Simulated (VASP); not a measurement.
# Band-edge properties of Rb2O (R-3m), part 9 of 10

Aim: the gap of Rb2O, the masses at its band edges and their response to strain. The start is a computed cell from the Materials Project.

VASP 6.6.1, plane waves and PAW; the level of theory is named at each step.

So far, least gap on mesh and path (eV): step 3 (bands on a dense mesh) 0.357; step 12 (k-mesh 8×8×8, points per path segment 16, strain hydrostatic …) 0.346; step 16 (k-mesh 8×8×8, points per path segment 16, strain along x 0.5 %) 0.353; step 18 (k-mesh 8×8×8, points per path segment 16, strain along y -0.5 %) 0.354; step 20 (k-mesh 8×8×8, points per path segment 16, strain along y 0.5 %) 0.355.

## (21) Strained cell, atoms relaxed

Level of this step: LDA; plane waves and PAW (Rb_sv, O) (VASP).

The input, INCAR:

```
SYSTEM = Rb2O
PREC = Accurate
ENCUT = 520
EDIFF = 1E-06
NELM = 100
ISMEAR = 0
SIGMA = 0.02
LREAL = .FALSE.
ALGO = Normal
GGA = CA
NBANDS = 18
LORBIT = 11
LWAVE = .FALSE.
LCHARG = .FALSE.
KPAR = 4
IBRION = 2
NSW = 30
ISIF = 2
EDIFFG = -0.003
```

The input, POSCAR:

```
Rb2O
1.0
    2.1624879810      1.2485130180      5.9092930600
   -2.1624879810      1.2485130180      5.9092930600
    0.0000000000     -2.4970260360      5.9092930600
Rb O
2 1
Direct
    0.2671446482      0.2671446482      0.2671446482
    0.7328553518      0.7328553518      0.7328553518
    0.0000000000      0.0000000000      0.0000000000
```

The input, KPOINTS:

```
Automatic mesh
0
Gamma
8 8 8
0 0 0
```

Potentials, in the order of the species: Rb_sv and O (LDA family, release 64).

The run is started by

```
$ mpirun -np 4 vasp_std
```

The program printed:

```text
[... set-up lines as in an earlier step ...]
 entering main loop
       N       E                     dE             d eps       ncg     rms          rms(c)
DAV:   1     0.132248286426E+03    0.13225E+03   -0.10839E+04  2340   0.115E+03
DAV:   2    -0.723132816202E+01   -0.13948E+03   -0.13480E+03  3174   0.232E+02
DAV:   3    -0.164124653571E+02   -0.91811E+01   -0.91637E+01  3292   0.595E+01
DAV:   4    -0.165645442933E+02   -0.15208E+00   -0.15199E+00  3424   0.654E+00
[...]
DAV:  15    -0.108295671615E+02    0.61926E-04   -0.47599E-04  2538   0.685E-02    0.268E-03
DAV:  16    -0.108295682007E+02   -0.10392E-05   -0.11228E-05  2770   0.159E-02    0.327E-03
DAV:  17    -0.108295681338E+02    0.66889E-07   -0.64878E-07  1594   0.392E-03
   1 F= -.10829568E+02 E0= -.10829568E+02  d E =-.108296E+02
[...]
2 F= -.10829601E+02 E0= -.10829601E+02  d E =-.328545E-04
[...]
3 F= -.10829667E+02 E0= -.10829667E+02  d E =-.985900E-04
[...]
4 F= -.10829651E+02 E0= -.10829651E+02  d E =-.829431E-04
[...]
5 F= -.10829684E+02 E0= -.10829684E+02  d E =-.116015E-03
[...]
reached required accuracy - stopping structural energy minimisation
```

Run time: 59 s. Hardware: 4 MPI ranks of Intel Xeon 6975P-C (Granite Rapids), shared host; peak memory 1.3 GiB.

From OUTCAR (step 21):

```text
  Total       -1.1884014     -1.1884014     -0.4712282      0.0000000      0.0000000      0.0000000
  in kB      -19.8902465    -19.8902465     -7.8869354      0.0000000      0.0000000      0.0000000
  external PRESSURE =     -15.8891428 kB  Pullay stress =       0.0000000 kB

 POSITION                                       TOTAL-FORCE (eV/Angst)
 -----------------------------------------------------------------------------------
      0.00000      0.00000      4.72986         0.000000     -0.000000      0.000140
      0.00000      0.00000     12.99802         0.000000      0.000000     -0.000140
      0.00000      0.00000      0.00000         0.000000      0.000000      0.000000
 -----------------------------------------------------------------------------------
    total drift:                                0.000000      0.000000     -0.000000

  FREE ENERGIE OF THE ION-ELECTRON SYSTEM (eV)
  ---------------------------------------------------
  free  energy   TOTEN  =       -10.8296841488 eV

  energy  without entropy=      -10.8296841488  energy(sigma->0) =      -10.82968415

[... 2 parts as in an earlier step ...]

[... 2 further parts left out ...]
[key lines of the parts left out:]
E-fermi :   0.1156
```

## (22) Bands of the strained cell

Edit INCAR of step 21 so:

```diff
@@ -10,3 +10,3 @@
 GGA = CA
-NBANDS = 18
+NBANDS = 25
 LORBIT = 11
@@ -15,5 +15,2 @@
 KPAR = 4
-IBRION = 2
-NSW = 30
 ISIF = 2
-EDIFFG = -0.003
```

The input, POSCAR:

```
Rb2O
1.0
    2.1624879810      1.2485130180      5.9092930600
   -2.1624879810      1.2485130180      5.9092930600
    0.0000000000     -2.4970260360      5.9092930600
Rb O
2 1
Direct
    0.2668034634      0.2668034634      0.2668034634
    0.7331965366      0.7331965366      0.7331965366
    0.0000000000      0.0000000000      0.0000000000
```

KPOINTS is that of step 21.

The input, KPOINTS_OPT:

```
Line mode
16
Line-mode
Reciprocal
  0.00000000   0.00000000   0.00000000 GAMMA
  0.50000000   0.00000000   0.00000000 L

  0.50000000   0.00000000   0.00000000 L
  0.50000000   0.19642604  -0.19642604 B1

  0.80357396   0.50000000   0.19642604 B
  0.50000000   0.50000000   0.50000000 Z

  0.50000000   0.50000000   0.50000000 Z
  0.00000000   0.00000000   0.00000000 GAMMA

  0.00000000   0.00000000   0.00000000 GAMMA
  0.34821302   0.00000000  -0.34821302 X

  0.65178698   0.34821302   0.00000000 Q
  0.50000000   0.50000000   0.00000000 F

  0.50000000   0.50000000   0.00000000 F
  0.65178698   0.65178698   0.19642604 P1

  0.65178698   0.65178698   0.19642604 P1
  0.50000000   0.50000000   0.50000000 Z

  0.50000000   0.00000000   0.00000000 L
  0.80357396   0.34821302   0.34821302 P
```

The run is started by

```
$ mpirun -np 4 vasp_std
```

The program printed:

```text
[... set-up lines as in an earlier step ...]
 entering main loop
       N       E                     dE             d eps       ncg     rms          rms(c)
DAV:   1     0.116729712978E+03    0.11673E+03   -0.10384E+04  3250   0.832E+02
DAV:   2    -0.940326485337E+01   -0.12613E+03   -0.12025E+03  4542   0.186E+02
DAV:   3    -0.164475294292E+02   -0.70443E+01   -0.70097E+01  4574   0.403E+01
DAV:   4    -0.165564693806E+02   -0.10894E+00   -0.10887E+00  4487   0.396E+00
[...]
DAV:  15    -0.108296834147E+02    0.58848E-04   -0.27563E-04  3983   0.447E-02    0.596E-03
DAV:  16    -0.108296845440E+02   -0.11294E-05   -0.78441E-06  3696   0.117E-02    0.532E-03
DAV:  17    -0.108296840128E+02    0.53120E-06   -0.13757E-06  2215   0.301E-03
   1 F= -.10829684E+02 E0= -.10829684E+02  d E =-.298085E-26
 Start KPOINTS_OPT (optional k-point list driver)
k-point batch [1-65\144]
       N       E                     dE             ncg
DAV:   1    -0.913721024376E+04   -0.36350E+05     3250
DAV:   2    -0.163564920633E+05   -0.72193E+04     4313
DAV:   3    -0.168672977408E+05   -0.51081E+03     4751
DAV:   4    -0.168808382266E+05   -0.13540E+02     4417
DAV:   5    -0.168810519405E+05   -0.21371E+00     4489
DAV:   6    -0.168810555202E+05   -0.35797E-02     4408
DAV:   7    -0.168810555689E+05   -0.48719E-04     3920
DAV:   8    -0.168810555692E+05   -0.31006E-06     2647
[...]
k-point batch [131-144\144]
       N       E                     dE             ncg
DAV:   1     0.310510136768E+05   -0.11861E+05      700
DAV:   2     0.295184903717E+05   -0.15325E+04      913
DAV:   3     0.294073201576E+05   -0.11117E+03     1004
DAV:   4     0.294046103791E+05   -0.27098E+01      976
DAV:   5     0.294045514830E+05   -0.58896E-01     1006
DAV:   6     0.294045511550E+05   -0.32796E-03     1056
DAV:   7     0.294045511525E+05   -0.25803E-05      846
DAV:   8     0.294045511524E+05   -0.31778E-07      680
```

Wall time 78 s (4 MPI ranks); peak memory 1.5 GiB; 4.7 min of CPU time.

OUTCAR, selected parts (step 22):

```text
  Total       -1.1754524     -1.1754524     -0.4574745      0.0000000     -0.0000000      0.0000000
  in kB      -19.6735206    -19.6735206     -7.6567398      0.0000000     -0.0000000      0.0000000
  external PRESSURE =     -15.6679270 kB  Pullay stress =       0.0000000 kB

 POSITION                                       TOTAL-FORCE (eV/Angst)
 -----------------------------------------------------------------------------------
      0.00000      0.00000      4.72986         0.000000     -0.000000      0.000592
      0.00000      0.00000     12.99802         0.000000     -0.000000     -0.000592
      0.00000      0.00000      0.00000         0.000000      0.000000      0.000000
 -----------------------------------------------------------------------------------
    total drift:                               -0.000000      0.000000     -0.000000

  FREE ENERGIE OF THE ION-ELECTRON SYSTEM (eV)
  ---------------------------------------------------
  free  energy   TOTEN  =       -10.8296840128 eV

  energy  without entropy=      -10.8296840128  energy(sigma->0) =      -10.82968401

[... 2 parts as in an earlier step ...]

[... 1 further part left out ...]
[key lines of the parts left out:]
E-fermi :   0.1780
```

The run ends at a pressure of -1.57 GPa, with forces up to 5.9e-4 eV/Å.

## (23) Strained cell, atoms relaxed

Edit INCAR of step 22 so:

```diff
@@ -10,3 +10,3 @@
 GGA = CA
-NBANDS = 25
+NBANDS = 18
 LORBIT = 11
@@ -15,2 +15,5 @@
 KPAR = 4
+IBRION = 2
+NSW = 30
 ISIF = 2
+EDIFFG = -0.003
```

The input, POSCAR:

```
Rb2O
1.0
    2.1624879810      1.2485130180      5.9686829400
   -2.1624879810      1.2485130180      5.9686829400
    0.0000000000     -2.4970260360      5.9686829400
Rb O
2 1
Direct
    0.2671446482      0.2671446482      0.2671446482
    0.7328553518      0.7328553518      0.7328553518
    0.0000000000      0.0000000000      0.0000000000
```

KPOINTS is that of step 22.

The run is started by

```
$ mpirun -np 4 vasp_std
```

The program printed:

```text
[... set-up lines as in an earlier step ...]
 entering main loop
       N       E                     dE             d eps       ncg     rms          rms(c)
DAV:   1     0.134294927933E+03    0.13429E+03   -0.10860E+04  2340   0.115E+03
DAV:   2    -0.724732546272E+01   -0.14154E+03   -0.13665E+03  3256   0.232E+02
DAV:   3    -0.164033999553E+02   -0.91561E+01   -0.91385E+01  3236   0.596E+01
DAV:   4    -0.165794249343E+02   -0.17602E+00   -0.17593E+00  3446   0.685E+00
[...]
DAV:  15    -0.108252284017E+02    0.64215E-04   -0.47877E-04  2538   0.683E-02    0.232E-03
DAV:  16    -0.108252295694E+02   -0.11678E-05   -0.11863E-05  2828   0.159E-02    0.372E-03
DAV:  17    -0.108252294733E+02    0.96147E-07   -0.59634E-07  1612   0.364E-03
   1 F= -.10825229E+02 E0= -.10825229E+02  d E =-.108252E+02
[...]
2 F= -.10825258E+02 E0= -.10825258E+02  d E =-.282123E-04
[...]
3 F= -.10825315E+02 E0= -.10825315E+02  d E =-.852615E-04
[...]
4 F= -.10825305E+02 E0= -.10825305E+02  d E =-.752883E-04
[...]
5 F= -.10825331E+02 E0= -.10825331E+02  d E =-.101309E-03
[...]
reached required accuracy - stopping structural energy minimisation
```

Elapsed: 66 s, on 4 MPI ranks; peak memory 1.3 GiB; 3.9 min of CPU time.

Parts of OUTCAR (step 23):

```text
  Total       -1.1900733     -1.1900733     -0.4462755      0.0000000     -0.0000000      0.0000000
  in kB      -19.7200384    -19.7200384     -7.3949815      0.0000000     -0.0000000      0.0000000
  external PRESSURE =     -15.6116861 kB  Pullay stress =       0.0000000 kB

 POSITION                                       TOTAL-FORCE (eV/Angst)
 -----------------------------------------------------------------------------------
      0.00000      0.00000      4.78918        -0.000000      0.000000     -0.000211
      0.00000      0.00000     13.11687        -0.000000     -0.000000      0.000211
      0.00000      0.00000      0.00000         0.000000      0.000000     -0.000000
 -----------------------------------------------------------------------------------
    total drift:                                0.000000     -0.000000     -0.000000

  FREE ENERGIE OF THE ION-ELECTRON SYSTEM (eV)
  ---------------------------------------------------
  free  energy   TOTEN  =       -10.8253307821 eV

  energy  without entropy=      -10.8253307821  energy(sigma->0) =      -10.82533078

[... 2 parts as in an earlier step ...]

[... 2 further parts left out ...]
[key lines of the parts left out:]
E-fermi :   0.1985
```

## (24) Bands of the strained cell

Edit INCAR of step 23 so:

```diff
@@ -10,3 +10,3 @@
 GGA = CA
-NBANDS = 18
+NBANDS = 25
 LORBIT = 11
@@ -15,5 +15,2 @@
 KPAR = 4
-IBRION = 2
-NSW = 30
 ISIF = 2
-EDIFFG = -0.003
```

The input, POSCAR:

```
Rb2O
1.0
    2.1624879810      1.2485130180      5.9686829400
   -2.1624879810      1.2485130180      5.9686829400
    0.0000000000     -2.4970260360      5.9686829400
Rb O
2 1
Direct
    0.2674615743      0.2674615743      0.2674615743
    0.7325384257      0.7325384257      0.7325384257
    0.0000000000      0.0000000000      0.0000000000
```

KPOINTS is that of step 23.

The input, KPOINTS_OPT:

```
Line mode
16
Line-mode
Reciprocal
  0.00000000   0.00000000   0.00000000 GAMMA
  0.50000000   0.00000000   0.00000000 L

  0.50000000   0.00000000   0.00000000 L
  0.50000000   0.19583676  -0.19583676 B1

  0.80416324   0.50000000   0.19583676 B
  0.50000000   0.50000000   0.50000000 Z

  0.50000000   0.50000000   0.50000000 Z
  0.00000000   0.00000000   0.00000000 GAMMA

  0.00000000   0.00000000   0.00000000 GAMMA
  0.34791838   0.00000000  -0.34791838 X

  0.65208162   0.34791838   0.00000000 Q
  0.50000000   0.50000000   0.00000000 F

  0.50000000   0.50000000   0.00000000 F
  0.65208162   0.65208162   0.19583676 P1

  0.65208162   0.65208162   0.19583676 P1
  0.50000000   0.50000000   0.50000000 Z

  0.50000000   0.00000000   0.00000000 L
  0.80416324   0.34791838   0.34791838 P
```

The run is started by

```
$ mpirun -np 4 vasp_std
```

The program printed:

```text
[... set-up lines as in an earlier step ...]
 entering main loop
       N       E                     dE             d eps       ncg     rms          rms(c)
DAV:   1     0.116397825706E+03    0.11640E+03   -0.10291E+04  3250   0.827E+02
DAV:   2    -0.952994455795E+01   -0.12593E+03   -0.12089E+03  4576   0.186E+02
DAV:   3    -0.164770728391E+02   -0.69471E+01   -0.69141E+01  4450   0.400E+01
DAV:   4    -0.165893764018E+02   -0.11230E+00   -0.11223E+00  4617   0.406E+00
[...]
DAV:  15    -0.108253300249E+02    0.72161E-04   -0.33737E-04  3995   0.490E-02    0.665E-03
DAV:  16    -0.108253313593E+02   -0.13345E-05   -0.96912E-06  3659   0.127E-02    0.575E-03
DAV:  17    -0.108253308141E+02    0.54528E-06   -0.11368E-06  2246   0.290E-03
   1 F= -.10825331E+02 E0= -.10825331E+02  d E =-.111014E-14
 Start KPOINTS_OPT (optional k-point list driver)
k-point batch [1-65\144]
       N       E                     dE             ncg
DAV:   1    -0.916235160938E+04   -0.37120E+05     3250
DAV:   2    -0.164140475897E+05   -0.72517E+04     4327
DAV:   3    -0.169062732424E+05   -0.49223E+03     4758
DAV:   4    -0.169163051925E+05   -0.10032E+02     4343
DAV:   5    -0.169164531160E+05   -0.14792E+00     4474
DAV:   6    -0.169164549246E+05   -0.18087E-02     4450
DAV:   7    -0.169164549480E+05   -0.23322E-04     3902
DAV:   8    -0.169164549482E+05   -0.24444E-06     2585
[...]
k-point batch [131-144\144]
       N       E                     dE             ncg
DAV:   1     0.304612237614E+05   -0.11278E+05      700
DAV:   2     0.288883068618E+05   -0.15729E+04      944
DAV:   3     0.287686324506E+05   -0.11967E+03     1011
DAV:   4     0.287658737753E+05   -0.27587E+01     1008
DAV:   5     0.287658475122E+05   -0.26263E-01      958
DAV:   6     0.287658468082E+05   -0.70398E-03     1104
DAV:   7     0.287658468062E+05   -0.20232E-05      863
DAV:   8     0.287658468061E+05   -0.47006E-07      672
```

Run time: 88 s. Hardware: 4 MPI ranks; peak memory 1.5 GiB; 5.3 min of CPU time.

From OUTCAR (step 24):

```text
  Total       -1.1828442     -1.1828442     -0.4344684      0.0000000      0.0000000      0.0000000
  in kB      -19.6002485    -19.6002485     -7.1993322      0.0000000      0.0000000      0.0000000
  external PRESSURE =     -15.4666097 kB  Pullay stress =       0.0000000 kB

 POSITION                                       TOTAL-FORCE (eV/Angst)
 -----------------------------------------------------------------------------------
      0.00000      0.00000      4.78918         0.000000     -0.000000      0.000663
      0.00000      0.00000     13.11687         0.000000      0.000000     -0.000663
      0.00000      0.00000      0.00000         0.000000      0.000000      0.000000
 -----------------------------------------------------------------------------------
    total drift:                                0.000000      0.000000     -0.000000

  FREE ENERGIE OF THE ION-ELECTRON SYSTEM (eV)
  ---------------------------------------------------
  free  energy   TOTEN  =       -10.8253308141 eV

  energy  without entropy=      -10.8253308141  energy(sigma->0) =      -10.82533081

[... 2 parts as in an earlier step ...]

[... 1 further part left out ...]
[key lines of the parts left out:]
E-fermi :   0.1099
```

The run ends at a pressure of -1.55 GPa, with forces up to 6.6e-4 eV/Å.

## (25) Deformation of the gap

This step: gap under strain, LDA; plane waves and PAW (VASP 6.6.1).

The slopes are differences of the gaps above.

Derived from the runs above.

Linear strain along the axis, or along all three, without spin-orbit coupling; gaps are the least on mesh and path; a direction without two finished runs is left out; the two slopes differ by curvature, or where strain splits an edge or moves it to another point. Gap under strain:

| strain | gap at -0.5 % (eV) | gap unstrained (eV) | gap at +0.5 % (eV) | slope under compression (eV per unit strain) | slope under tension (eV per unit strain) |
| --- | --- | --- | --- | --- | --- |
| hydrostatic | 0.3695 | 0.3565 | 0.3459 | -2.6 | -2.12 |
| along x | 0.3555 | 0.3565 | 0.3531 | 0.2 | -0.68 |
| along y | 0.354 | 0.3565 | 0.3547 | 0.5 | -0.36 |
| along z | 0.3673 | 0.3565 | 0.3459 | -2.16 | -2.12 |

[end of part 9 of 10]

[Lines on the potential files, build, host, timing and source positions are cut from VASP's logs without a mark.]

[Logs are printed without paths, hosts, clocks, repeated set-up lines and the standing remarks that a program may print on its own settings, such as how far it seeks lower states.]

[Hosts, paths, dates, database ids (printed as entryN), source tags and the programs' standing remarks are cut or masked in the printed files.]

[In band tables of VASP the shares of atoms and orbitals are scaled to a sum of 1 inside the atoms' spheres.]

[Gaps and slopes under strain along one axis are those of the sampled path and mesh points; where strain splits equal valleys, another of them can be the edge.]
